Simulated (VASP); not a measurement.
# TaC: structure and properties in VASP

What structure does TaC take at this level, and what are its properties? The steps: full relaxation (LDA), second relaxation, single point with fields (LDA), band structure (LDA), density of states (LDA), zone-centre phonons (LDA), volume scan with LDA and fit for LDA. The start is a cell from a database of measured crystal structures.

Calculated with VASP 6.6.1; LDA; plane waves and PAW (Ta_pv, C).

The database entry behind the starting cell differs from later determinations by our own check (0.1 to 0.3 % short, probably kX units), so it need not match the best structure at ambient conditions.

## 1. Set-up

Before any relaxation, the start is as follows. Symmetry: Fm-3m, No. 225, cubic system. The conventional cell has a = 4.446 Å, b = 4.446 Å, c = 4.446 Å, α = 90.00°, β = 90.00°, γ = 90.00°. Nearest to Ta lie 6 C at 2.22 Å. Nearest to C lie 6 Ta at 2.22 Å. Farther neighbours are not listed.

Structure file:

```
Ta C
1.0
     0.00000    2.22300    2.22300
     2.22300    0.00000    2.22300
     2.22300    2.22300    0.00000
Ta C
1 1
Direct
  0.00000 0.00000 0.00000
  0.50000 0.50000 0.50000
```

## 2. Full relaxation (LDA)

Properties are meant for the cell that this level of theory prefers, so cell and atoms are relaxed first (ISIF = 3) until forces and stress are small; EDIFFG sets the threshold. LDA, the lowest rung, knows the local density alone.

INCAR

```
SYSTEM = TaC
PREC = Accurate
ENCUT = 520
EDIFF = 1E-06
NELM = 100
ISMEAR = 0
SIGMA = 0.05
LREAL = .FALSE.
ALGO = Normal
GGA = CA
NBANDS = 13
LASPH = .TRUE.
LORBIT = 11
LWAVE = .FALSE.
LCHARG = .FALSE.
KPAR = 2
IBRION = 2
NSW = 60
ISIF = 3
EDIFFG = -0.01
```

POSCAR

```
TaC
1.0
    0.0000000000      2.2230000000      2.2230000000
    2.2230000000      0.0000000000      2.2230000000
    2.2230000000      2.2230000000      0.0000000000
Ta C
1 1
Direct
    0.0000000000      0.0000000000      0.0000000000
    0.5000000000      0.5000000000      0.5000000000
```

KPOINTS

```
Automatic mesh
0
Gamma
7 7 7
0 0 0
```

PAW data sets: Ta_pv and C (LDA family, release 64).

The run is started by

```
mpirun -np 2 vasp_std
```

The program printed:

```text
[banner, memory and clock lines left out]
running    2 mpi-ranks, on    1 nodes
 distrk:  each k-point on    1 cores,    2 groups
 distr:  one band on    1 cores,    1 groups

 POSCAR found type information on POSCAR TaC
 POSCAR found :  2 types and       2 ions
 LDA part: xc-table for (Slater(with rela. corr.)+CA(PZ))
 , standard interpolation
 POSCAR, INCAR and KPOINTS ok, starting setup
 FFT: planning ... GRIDC
 FFT: planning ... GRID_SOFT
 FFT: planning ... GRID
 WAVECAR not read
 entering main loop
       N       E                     dE             d eps       ncg     rms          rms(c)
DAV:   1     0.734146543722E+02    0.73415E+02   -0.78035E+03   520   0.112E+03
DAV:   2    -0.253513815025E+02   -0.98766E+02   -0.94597E+02   635   0.287E+02
DAV:   3    -0.277492458914E+02   -0.23979E+01   -0.23853E+01   620   0.414E+01
DAV:   4    -0.277647595904E+02   -0.15514E-01   -0.15512E-01   575   0.367E+00
DAV:   5    -0.277648812408E+02   -0.12165E-03   -0.12165E-03   621   0.286E-01    0.247E+01
DAV:   6    -0.243768043241E+02    0.33881E+01   -0.95088E+00   575   0.269E+01    0.907E+00
DAV:   7    -0.243241999777E+02    0.52604E-01   -0.41663E-01   605   0.512E+00    0.586E+00
DAV:   8    -0.242920692489E+02    0.32131E-01   -0.11787E-01   610   0.241E+00    0.103E+00
DAV:   9    -0.242864540797E+02    0.56152E-02   -0.14788E-02   600   0.736E-01    0.113E-01
DAV:  10    -0.242864025595E+02    0.51520E-04   -0.67535E-04   615   0.304E-01    0.376E-02
DAV:  11    -0.242863697636E+02    0.32796E-04   -0.64239E-05   635   0.676E-02    0.810E-03
DAV:  12    -0.242863699123E+02   -0.14863E-06   -0.65282E-06   555   0.218E-02
   1 F= -.24286370E+02 E0= -.24285417E+02  d E =-.242864E+02
 curvature:   0.00 expect dE= 0.000E+00 dE for cont linesearch  0.000E+00
 trial: gam= 0.00000 g(F)=  0.440E-64 g(S)=  0.463E-01 ort = 0.000E+00 (trialstep = 0.100E+01)
 search vector abs. value=  0.463E-01
 bond charge predicted
       N       E                     dE             d eps       ncg     rms          rms(c)
DAV:   1    -0.244543341476E+02   -0.16796E+00   -0.66285E+00   535   0.322E+01    0.543E+00
DAV:   2    -0.242944827952E+02    0.15985E+00   -0.20661E-01   625   0.567E+00    0.192E+00
DAV:   3    -0.242514922967E+02    0.42990E-01   -0.77399E-02   585   0.299E+00    0.275E-01
DAV:   4    -0.242498567767E+02    0.16355E-02   -0.46778E-03   640   0.762E-01    0.271E-01
DAV:   5    -0.242499529657E+02   -0.96189E-04   -0.37243E-04   703   0.177E-01    0.265E-02
DAV:   6    -0.242499533410E+02   -0.37530E-06   -0.16173E-05   595   0.353E-02    0.146E-02
DAV:   7    -0.242499536003E+02   -0.25940E-06   -0.39618E-07   400   0.686E-03
   2 F= -.24249954E+02 E0= -.24249001E+02  d E =0.364163E-01
 trial-energy change:    0.036416  1 .order    0.037851   -0.046252    0.121955
 step:   0.2854(harm=  0.2750)  dis= 0.00000  next Energy=   -24.293004 (dE=-0.663E-02)
 bond charge predicted
       N       E                     dE             d eps       ncg     rms          rms(c)
DAV:   1    -0.243987364163E+02   -0.14878E+00   -0.35219E+00   535   0.243E+01    0.385E+00
DAV:   2    -0.243150681631E+02    0.83668E-01   -0.11120E-01   620   0.405E+00    0.134E+00
DAV:   3    -0.242942896648E+02    0.20778E-01   -0.37522E-02   600   0.191E+00    0.229E-01
DAV:   4    -0.242930536469E+02    0.12360E-02   -0.33302E-03   660   0.665E-01    0.180E-01
DAV:   5    -0.242931169913E+02   -0.63344E-04   -0.23449E-04   688   0.139E-01    0.226E-02
DAV:   6    -0.242931146706E+02    0.23206E-05   -0.12157E-05   600   0.279E-02    0.125E-02
DAV:   7    -0.242931150311E+02   -0.36049E-06   -0.50139E-07   375   0.681E-03
   3 F= -.24293115E+02 E0= -.24292162E+02  d E =-.674512E-02
 curvature:  -0.14 expect dE=-0.161E-05 dE for cont linesearch -0.161E-05
 trial: gam=-0.01566 g(F)=  0.180E-60 g(S)=  0.117E-04 ort = 0.736E-03 (trialstep = 0.857E+00)
 search vector abs. value=  0.307E-08
 reached required accuracy - stopping structural energy minimisation
```

Wall time 8.6 s (2 MPI ranks of AMD EPYC 7R43, shared host); peak memory 0.2 GiB; 16 s of CPU time.

The logs omit lines about the potential files and the build; timing stands in the text.

From OUTCAR (step 2):

```text
ion  position               nearest neighbor table
   1  0.000  0.000  0.000-   2 2.22   2 2.22   2 2.22   2 2.22   2 2.22   2 2.22
   2  0.500  0.500  0.500-   1 2.22   1 2.22   1 2.22   1 2.22   1 2.22   1 2.22

  LATTYP: Found a face centered cubic cell.
 ALAT       =     4.4460000000

 Subroutine GETGRP returns: Found 48 space group operations
 (whereof 48 operations were pure point group operations)

The static configuration has the point symmetry O_h .

 Found     20 irreducible k-points:

   k-points           NKPTS =     20   k-points in BZ     NKDIM =     20   number of bands    NBANDS=     13

   dimension x,y,z NGX =    24 NGY =   24 NGZ =   24
   dimension x,y,z NGXF=    48 NGYF=   48 NGZF=   48

   ENCUT  =  520.0 eV  38.22 Ry    6.18 a.u.   5.85  5.85  5.85*2*pi/ulx,y,z

   NELECT =      15.0000    total number of electrons

 k-points in reciprocal lattice and weights: Automatic mesh
   0.00000000  0.00000000  0.00000000       0.003
   0.14285714  0.00000000  0.00000000       0.023
   0.28571429  0.00000000  0.00000000       0.023
   0.42857143  0.00000000  0.00000000       0.023
   0.14285714  0.14285714  0.00000000       0.017
   0.28571429  0.14285714  0.00000000       0.070
   0.42857143  0.14285714  0.00000000       0.070
  -0.42857143  0.14285714  0.00000000       0.070
  -0.28571429  0.14285714  0.00000000       0.070
[...]
-0.42857143  0.42857143  0.14285714       0.070
  -0.28571429  0.42857143  0.14285714       0.070

 average (electrostatic) potential at core
       1 -35.3213       2 -50.6478

 E-fermi :   8.4873

 k-point     1 :       0.0000    0.0000    0.0000
  band No.  band energies     occupation
    ...
      6       7.1242      2.00000
      7       7.1242      2.00000
      8       8.1040      2.00000
      9       8.1040      2.00000
     10       8.1040      2.00000
     11       9.1854      0.00000
     12       9.1854      0.00000
     13      15.5699      0.00000

 k-point     2 :       0.1429    0.0000    0.0000
  band No.  band energies     occupation
    ...
      5       5.2173      2.00000
      6       5.7679      2.00000
      7       5.7679      2.00000
      8       7.9293      2.00000
      9       7.9293      2.00000
     10       8.9819      0.00000
     11      11.8749      0.00000
     12      11.8749      0.00000
     13      16.5008      0.00000

 k-point     3 :       0.2857    0.0000    0.0000
  band No.  band energies     occupation
    ...
      3     -26.3080      2.00000
      4      -4.1171      2.00000
      5       2.6639      2.00000
      6       3.9948      2.00000
      7       3.9948      2.00000
      8       9.3670      0.00000
      9       9.3670      0.00000
     10       9.9059      0.00000
     11      15.3297      0.00000
     12      15.3297      0.00000
    ...

  Total       -0.0127236     -0.0127236     -0.0127236     -0.0000000     -0.0000000      0.0000000
  in kB       -0.9433288     -0.9433288     -0.9433288     -0.0000000     -0.0000000      0.0000000
  external PRESSURE =      -0.9433288 kB  Pullay stress =       0.0000000 kB

  energy-cutoff  :      520.00
  volume of cell :       21.61
      direct lattice vectors                 reciprocal lattice vectors
     0.000000000  2.210764569  2.210764569    -0.226166100  0.226166100  0.226166100
     2.210764569  0.000000000  2.210764569     0.226166100 -0.226166100  0.226166100
     2.210764569  2.210764569  0.000000000     0.226166100  0.226166100 -0.226166100

 POSITION                                       TOTAL-FORCE (eV/Angst)
 -----------------------------------------------------------------------------------
      0.00000      0.00000      0.00000         0.000000     -0.000000     -0.000000
      2.21076      2.21076      2.21076        -0.000000      0.000000      0.000000
 -----------------------------------------------------------------------------------
    total drift:                                0.000000     -0.000000     -0.000000

  FREE ENERGIE OF THE ION-ELECTRON SYSTEM (eV)
  ---------------------------------------------------
  free  energy   TOTEN  =       -24.2931150311 eV

  energy  without entropy=      -24.2912088637  energy(sigma->0) =      -24.29216195

 reached required accuracy - stopping structural energy minimisation

 total charge
# of ion       s       p       d       tot
------------------------------------------
    1        0.307   6.288   2.450   9.045
    2        0.857   1.604   0.000   2.461
--------------------------------------------------
tot          1.164   7.892   2.450  11.506

[... 3 further parts left out ...]
```

This run has no spin polarisation. Its electron count is odd, so without a moment it is a metal by construction. The k-mesh is coarse for a metal. The run keeps the 48 symmetry operations of its start, so it cannot find a distortion of lower symmetry.

The steps of the relaxation:

| step | energy less that of the first step (eV) | largest force (eV/Å) | pressure (GPa) | volume (Å³) |
| --- | --- | --- | --- | --- |
| 1 | 0.0000 | 0.0000 | -5.83 | 21.97 |
| 2 | 0.0364 | 0.0000 | 16.30 | 20.72 |
| 3 | -0.0067 | 0.0000 | -0.09 | 21.61 |

| conventional cell, symmetrised | before | after | change |
| --- | --- | --- | --- |
| a (Å) | 4.446 | 4.422 | -0.6 % |
| b (Å) | 4.446 | 4.422 | -0.6 % |
| c (Å) | 4.446 | 4.422 | -0.6 % |
| volume (Å³/atom) | 10.99 | 10.81 | -1.6 % |

The relaxed structure:

```xyz
2
Lattice="0.0000 2.2108 2.2108 2.2108 0.0000 2.2108 2.2108 2.2108 0.0000" Properties=species:S:1:pos:R:3 pbc="T T T"
Ta    0.0000    0.0000    0.0000
C     2.2108    2.2108    2.2108
```

Numbers from this step:

```yaml
electrons: 15
bands: 13
irreducible_k_points: 20
symmetry_operations: 48
free_energy_toten: -24.29 eV
energy_at_zero_smearing: -24.29 eV
fermi_energy: 8.487 eV
pressure: -0.09433 GPa
metallic: yes
scf_cycles_over_all_ionic_steps: 26
```

It ends with forces that vanish by symmetry and a pressure of -0.09 GPa. The volume lies -1.6 % from that of the database's start, which holds the thermal and zero-point expansion of its experiment.

## 3. Second relaxation

The basis stayed that of the start cell while the cell moved. A rerun from the cell reached resets it; the error of the finite cutoff stays. The mesh changes with the cell too.

INCAR is that of step 2.

POSCAR

```
TaC
1.0
    0.0000000000      2.2107645693      2.2107645693
    2.2107645693      0.0000000000      2.2107645693
    2.2107645693      2.2107645693      0.0000000000
Ta C
1 1
Direct
    0.0000000000      0.0000000000      0.0000000000
    0.5000000000      0.5000000000      0.5000000000
```

KPOINTS

```
Automatic mesh
0
Gamma
8 8 8
0 0 0
```

The run is started by

```
mpirun -np 2 vasp_std
```

The program printed:

```text
[... set-up lines as in an earlier step ...]
 entering main loop
       N       E                     dE             d eps       ncg     rms          rms(c)
DAV:   1     0.844398003221E+02    0.84440E+02   -0.81325E+03   754   0.114E+03
DAV:   2    -0.245398199267E+02   -0.10898E+03   -0.10372E+03   934   0.302E+02
DAV:   3    -0.277285068871E+02   -0.31887E+01   -0.31164E+01   907   0.463E+01
DAV:   4    -0.277598540898E+02   -0.31347E-01   -0.31186E-01   844   0.448E+00
DAV:   5    -0.277601293855E+02   -0.27530E-03   -0.27527E-03   913   0.362E-01    0.255E+01
DAV:   6    -0.243712233786E+02    0.33889E+01   -0.94713E+00   849   0.271E+01    0.943E+00
DAV:   7    -0.243214683302E+02    0.49755E-01   -0.43479E-01   874   0.524E+00    0.610E+00
DAV:   8    -0.242878030857E+02    0.33665E-01   -0.10405E-01   869   0.236E+00    0.104E+00
DAV:   9    -0.242834861413E+02    0.43169E-02   -0.10931E-02   844   0.650E-01    0.115E-01
DAV:  10    -0.242834138163E+02    0.72325E-04   -0.53801E-04   944   0.279E-01    0.313E-02
DAV:  11    -0.242833911685E+02    0.22648E-04   -0.62082E-05   869   0.691E-02    0.677E-03
DAV:  12    -0.242833912336E+02   -0.65110E-07   -0.43291E-06   834   0.185E-02
   1 F= -.24283391E+02 E0= -.24282210E+02  d E =-.242834E+02
 curvature:   0.00 expect dE= 0.000E+00 dE for cont linesearch  0.000E+00
 trial: gam= 0.00000 g(F)=  0.138E-61 g(S)=  0.621E-06 ort = 0.000E+00 (trialstep = 0.100E+01)
 search vector abs. value=  0.621E-06
 reached required accuracy - stopping structural energy minimisation
```

Wall time 5.4 s (2 MPI ranks); peak memory 0.19 GiB.

Parts of OUTCAR (step 3):

```text
  LATTYP: Found a face centered cubic cell.
 ALAT       =     4.4215291386

The static configuration has the point symmetry O_h .

 Found     29 irreducible k-points:

   k-points           NKPTS =     29   k-points in BZ     NKDIM =     29   number of bands    NBANDS=     13

   ENCUT  =  520.0 eV  38.22 Ry    6.18 a.u.   5.81  5.81  5.81*2*pi/ulx,y,z

   NELECT =      15.0000    total number of electrons

 E-fermi :   8.7924

 k-point     1 :       0.0000    0.0000    0.0000
  band No.  band energies     occupation
    ...
      6       7.1232      2.00000
      7       7.1232      2.00000
      8       8.1017      2.00000
      9       8.1017      2.00000
     10       8.1017      2.00000
     11       9.1836      0.00000
     12       9.1836      0.00000
     13      15.5684      0.00000

 k-point     2 :       0.1250    0.0000    0.0000
  band No.  band energies     occupation
    ...
      5       5.5307      2.00000
      6       6.0326      2.00000
      7       6.0326      2.00000
      8       7.8150      2.00000
      9       7.8150      2.00000
     10       8.8749      0.01963
     11      11.4525      0.00000
     12      11.4525      0.00000
     13      16.3108      0.00000

  Total        0.0029284      0.0029284      0.0029284     -0.0000000      0.0000000      0.0000000
  in kB        0.2171153      0.2171153      0.2171153     -0.0000000      0.0000000      0.0000000
  external PRESSURE =       0.2171153 kB  Pullay stress =       0.0000000 kB

 POSITION                                       TOTAL-FORCE (eV/Angst)
 -----------------------------------------------------------------------------------
      0.00000      0.00000      0.00000        -0.000000     -0.000000     -0.000000
      2.21076      2.21076      2.21076         0.000000      0.000000      0.000000
 -----------------------------------------------------------------------------------
    total drift:                                0.000000     -0.000000     -0.000000

  FREE ENERGIE OF THE ION-ELECTRON SYSTEM (eV)
  ---------------------------------------------------
  free  energy   TOTEN  =       -24.2833912336 eV

  energy  without entropy=      -24.2810281537  energy(sigma->0) =      -24.28220969

 total charge
# of ion       s       p       d       tot
------------------------------------------
    1        0.309   6.286   2.449   9.044
    2        0.860   1.601   0.000   2.461
--------------------------------------------------
tot          1.169   7.887   2.449  11.505

[... 4 parts as in an earlier step ...]

[... 7 further parts left out ...]
```

CONTCAR:

```
TaC
   1.00000000000000
     0.0000000000000000    2.2107645693000002    2.2107645693000002
     2.2107645693000002    0.0000000000000000    2.2107645693000002
     2.2107645693000002    2.2107645693000002    0.0000000000000000
  Ta              C
     1     1
Direct
     0.0000000000000000    0.0000000000000000    0.0000000000000000
     0.5000000000000000    0.5000000000000000    0.5000000000000000
```

Little changed from the start: no atom moved by 0.005 Å and no cell edge by 0.1 %.

This step gave:

- irreducible k-points: 29
- free energy (TOTEN): -24.28 eV
- energy at zero smearing: -24.28 eV
- Fermi energy: 8.792 eV
- pressure: 0.02171 GPa
- SCF cycles over all ionic steps: 12

It ends with forces that vanish by symmetry and a pressure of 0.02 GPa. The volume moved by under 0.01 %: the run met its threshold at the first step.

(Continued in part 2 of 4.)

[Lines on the potential files, build, host, timing and source positions are cut from VASP's logs without a mark.]

[Logs are printed without paths, hosts, clocks, repeated set-up lines and the standing remarks that a program may print on its own settings, such as how far it seeks lower states.]

[Hosts, paths, dates, database ids (printed as entryN), source tags and the programs' standing remarks are cut or masked in the printed files.]

[A measured line is paired with the nearest computed mode of its activity, which favours agreement.]

[In band tables of VASP the shares of atoms and orbitals are scaled to a sum of 1 inside the atoms' spheres.]
